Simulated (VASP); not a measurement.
# MgNiH (P4/mmm) in VASP: single point with PBEsol

Aim: the single point of MgNiH with PBEsol.

Everything below comes from runs of VASP 6.6.1. Logs are shortened: lines on timing, memory, paths and dates and some standing lists are left out, and cuts for length are marked.

**1. The cell of the first run**

Symmetry: P4/mmm, No. 123, tetragonal system. Conventional cell: a = 2.572 Å, b = 2.572 Å, c = 3.044 Å, α = 90.00°, β = 90.00°, γ = 90.00°. Within 2.4 Å of Mg (site symmetry 4/mmm) lie 4 H at 1.82 Å and 8 Ni at 2.37 Å. Within 2.0 Å of Ni (site symmetry 4/mmm) lie 2 H at 1.52 Å. Within 2.0 Å of H (site symmetry 4/mmm) lie 2 Ni at 1.52 Å and 4 Mg at 1.82 Å.

**2. Single point, PBEsol**

INCAR

```
SYSTEM = MgNiH
ALGO = Normal
EDIFF = 1E-6
ENCUT = 840
GGA = PS
GGA_COMPAT = .False.
ISIF = 2
ISMEAR = 0
LASPH = .True.
LCHARG = .True.
LELF = .True.
LREAL = .False.
LVHAR = .True.
LWAVE = .False.
NBANDS = 22
NELM = 120
PREC = Accurate
SIGMA = 0.1
```

KPOINTS

```
k-points
0
Gamma
  16 16 14
  0 0 0
```

POSCAR

```
MgNiH
1.0
    2.5724382031      0.0000000000      0.0000000000
    0.0000000000      2.5724382031      0.0000000000
    0.0000000000      0.0000000000      3.0436446993
Mg Ni H
1 1 1
Direct
    0.0000000000      0.0000000000      0.0000000000
    0.5000000000      0.5000000000      0.5000000000
    0.5000000000      0.5000000000      0.0000000000
```

Potentials or basis: VASP PAW PBE potentials, release 64 (Mg_sv, Ni_sv_GW, H).

Run with:

```sh
> cat potpaw_PBE.64/Mg_sv/POTCAR potpaw_PBE.64/Ni_sv_GW/POTCAR potpaw_PBE.64/H/POTCAR > POTCAR
> mpirun -np 1 vasp_std > vasp.out
```

OUTCAR:

```text
SYSTEM = MgNiH
   EDIFF = 1E-6
   ENCUT = 840
   GGA = PS
   ISIF = 2
   ISMEAR = 0
   LASPH = .True.
   LREAL = .False.
   NELM = 120
   PREC = Accurate

 ion  position               nearest neighbor table
   1  0.000  0.000  0.000-   2 2.37   2 2.37   2 2.37   2 2.37   2 2.37   2 2.37   2 2.37   2 2.37

   2  0.500  0.500  0.500-   3 1.52   3 1.52   1 2.37   1 2.37   1 2.37   1 2.37   1 2.37   1 2.37
                             1 2.37   1 2.37
   3  0.500  0.500  0.000-   2 1.52   2 1.52

  LATTYP: Found a simple tetragonal cell.
 ALAT       =     2.5724382031
 C/A-ratio  =     1.1831750499

  Lattice vectors:

 A1 = (   2.5724382031,   0.0000000000,   0.0000000000)
 A2 = (   0.0000000000,   2.5724382031,   0.0000000000)
 A3 = (   0.0000000000,   0.0000000000,   3.0436446993)

Analysis of symmetry for initial positions (statically):
=====================================================================
 Subroutine PRICEL returns:
 Original cell was already a primitive cell.

 Routine SETGRP: Setting up the symmetry group for a
 simple tetragonal supercell.

 Subroutine GETGRP returns: Found 16 space group operations
 (whereof 16 operations were pure point group operations)
 out of a pool of 16 trial point group operations.

The static configuration has the point symmetry D_4h.

Analysis of symmetry for dynamics (positions and initial velocities):
=====================================================================
 Subroutine PRICEL returns:
 Original cell was already a primitive cell.

 Routine SETGRP: Setting up the symmetry group for a
 simple tetragonal supercell.

 Subroutine GETGRP returns: Found 16 space group operations
 (whereof 16 operations were pure point group operations)
 out of a pool of 16 trial point group operations.

The dynamic configuration has the point symmetry D_4h.

 Subroutine INISYM returns: Found 16 space group operations
 (whereof 16 operations are pure point group operations),
 and found     1 'primitive' translations

----------------------------------------------------------------------------------------

                                     Primitive cell

  volume of cell :      20.1411

[... 84 lines left out ...]
   ISPIN  =      1    spin polarized calculation?
   LNONCOLLINEAR =      F non collinear calculations
   LSORBIT =      F    spin-orbit coupling
   LASPH  =      T    aspherical Exc in radial PAW
   ENCUT  =  840.0 eV  61.74 Ry    7.86 a.u.   6.08  6.08  7.19*2*pi/ulx,y,z
   NELM   =    120;   NELMIN=  2; NELMDL= -5     # of ELM steps
   EDIFF  = 0.1E-05   stopping-criterion for ELM
   LREAL  =      F    real-space projection
   EDIFFG = 0.1E-04   stopping-criterion for IOM
   NSW    =      0    number of steps for IOM
   IBRION =     -1    ionic relax: 0-MD 1-quasi-New 2-CG
   NFREE  =      0    steps in history (QN), initial steepest desc. (CG)
   ISIF   =      2    stress and relaxation
   ISYM   =      2    0-nonsym 1-usesym 2-fastsym
   POTIM  = 0.5000    time-step for ionic-motion
   TEBEG  =    0.0;   TEEND  =   0.0 temperature during run
   PSTRESS=    0.0 pullay stress
   NELECT =      29.0000    total number of electrons
   NUPDOWN=      -1.0000    fix difference up-down
   EMIN   =  10.00;   EMAX   =-10.00  energy-range for DOS
   EFERMI =   0.00;   METHOD = LEGACY
   ISMEAR =     0;   SIGMA  =   0.10  broadening in eV -4-tet -1-fermi 0-gaus
   EFERMI_NEDOS =   21; number of points for ismear=-14 and -15
   IALGO  =     38    algorithm
   IMIX   =      4    mixing-type and parameters
     AMIX     =   0.40;   BMIX     =  1.00
     AMIX_MAG =   1.60;   BMIX_MAG =  1.00
  volume/ion in A,a.u.               =       6.71        45.31
  Fermi-wavevector in a.u.,A,eV,Ry     =   1.848614  3.493374 46.496187  3.417373
  Thomas-Fermi vector in A             =   2.899192
   LORBIT       =      0    0 simple, 1 ext, 2 COOP (PROOUT), +10 PAW based schemes
   GGA     = PS    functional components
   LHFCALC =     F    Hartree Fock is set to
   AEXX    =    0.0000 exact exchange contribution
   IVDW    =     0    specifies the selected vdW correction
   LEPSILON=     F    determine dielectric tensor
   LRPA    =     F    only Hartree local field effects (RPA)
 non-spin polarized calculation
 Gauss-broadening in eV      SIGMA  =   0.10
  energy-cutoff  :      840.00
  volume of cell :       20.14
 maximum number of plane-waves:      1136
   NGX = 13   NGY = 13   NGZ = 15

 number of electron      29.0000000 magnetization

 Free energy of the ion-electron system (eV)
  ---------------------------------------------------
  ext. energy  EPLUGINS =         0.00000000
  ---------------------------------------------------
  free energy    TOTEN  =       -10.72613309 eV

  energy without entropy =      -10.72252869  energy(sigma->0) =      -10.72433089

 E-fermi :   9.1445     XC(G=0): -13.7506

 val. band max:        9.1426115115   @ k =   0.3750   0.3750   0.5000
 cond. band min:       9.1447867933   @ k =   0.4375   0.1250   0.0000
 fundamental gap:      0.0021752818
 Fermi energy:         9.1444695727

 k-point     1 :       0.0000    0.0000    0.0000
  band No.  band energies     occupation
      1     -94.3881      2.00000
      2     -65.5922      2.00000
      3     -55.2466      2.00000
      4     -54.7810      2.00000
      5     -54.7810      2.00000
      6     -32.5092      2.00000
[... 589 lines left out ...]
     21      25.4251      0.00000
     22      29.5363      0.00000

 [... further k-points ...]

------------------------ aborting loop because EDIFF is reached ----------------------------------------

  FORCE on cell =-STRESS in cart. coord.  units (eV):
  Direction    XX          YY          ZZ          XY          YZ          ZX
  --------------------------------------------------------------------------------------
  -------------------------------------------------------------------------------------
  Total       11.3691417     11.3691417     11.3782734      0.0000000     -0.0000000      0.0000000
  in kB      904.3871996    904.3871996    905.1136057      0.0000000     -0.0000000      0.0000000
  external PRESSURE =     904.6293350 kB  Pullay stress =       0.0000000 kB

 VOLUME and BASIS-vectors are now :
 -----------------------------------------------------------------------------
  energy-cutoff  :      840.00
  volume of cell :       20.14
      direct lattice vectors                 reciprocal lattice vectors
     2.572438203  0.000000000  0.000000000     0.388736258  0.000000000  0.000000000
     0.000000000  2.572438203  0.000000000     0.000000000  0.388736258  0.000000000
     0.000000000  0.000000000  3.043644699     0.000000000  0.000000000  0.328553461

 POSITION                                       TOTAL-FORCE (eV/Angst)
 -----------------------------------------------------------------------------------
      0.00000      0.00000      0.00000         0.000000      0.000000      0.000000
      1.28622      1.28622      1.52182         0.000000      0.000000      0.000000
      1.28622      1.28622      0.00000         0.000000      0.000000      0.000000
 -----------------------------------------------------------------------------------
    total drift:                                0.000000      0.000000     -0.000000

  FREE ENERGIE OF THE ION-ELECTRON SYSTEM (eV)
  ---------------------------------------------------
  free  energy   TOTEN  =       -10.7261330926 eV

  energy  without entropy=      -10.7225286869  energy(sigma->0) =      -10.72433089
```

OSZICAR:

```text
N       E                     dE             d eps       ncg     rms          rms(c)
DAV:   1     0.435626843046E+03    0.43563E+03   -0.23010E+04 22950   0.620E+03
DAV:   2     0.917520950733E+01   -0.42645E+03   -0.40911E+03 25172   0.128E+03
DAV:   3    -0.154418723607E+02   -0.24617E+02   -0.24349E+02 27072   0.344E+02
DAV:   4    -0.164634664180E+02   -0.10216E+01   -0.10189E+01 24678   0.376E+01
DAV:   5    -0.164947769067E+02   -0.31310E-01   -0.31296E-01 23326   0.533E+00    0.232E+01
DAV:   6    -0.212964935974E+02   -0.48017E+01   -0.14821E+02 22314   0.591E+02    0.257E+01
DAV:   7    -0.107997800268E+02    0.10497E+02   -0.42875E+01 22124   0.371E+02    0.347E+00
DAV:   8    -0.107652526589E+02    0.34527E-01   -0.11682E+00 26386   0.415E+01    0.217E+00
DAV:   9    -0.107331000721E+02    0.32153E-01   -0.28945E-01 26208   0.233E+01    0.760E-01
DAV:  10    -0.107265255496E+02    0.65745E-02   -0.51155E-02 25880   0.996E+00    0.241E-01
DAV:  11    -0.107262410949E+02    0.28445E-03   -0.11589E-03 24804   0.132E+00    0.865E-02
DAV:  12    -0.107261328716E+02    0.10822E-03   -0.52442E-04 24876   0.951E-01    0.141E-02
DAV:  13    -0.107261330926E+02   -0.22092E-06   -0.91030E-06 22550   0.928E-02
   1 F= -.10726133E+02 E0= -.10724331E+02  d E =-.360441E-02
```

Run time: 3.6 min. Hardware: 1 thread of Intel Xeon Platinum 8259CL at 2.50GHz (Skylake/Cascade Lake), shared host; peak memory 0.49 GiB.

What came out:

- Free energy: -10.7261 eV
- Pressure: 90.5 GPa
- Band gap on the k mesh: zero (an odd number of electrons rules out a gap without spin polarisation)

Caveat: the cell stands under pressure; the PAW data sets were made with another functional, which shifts forces and pressure a little.
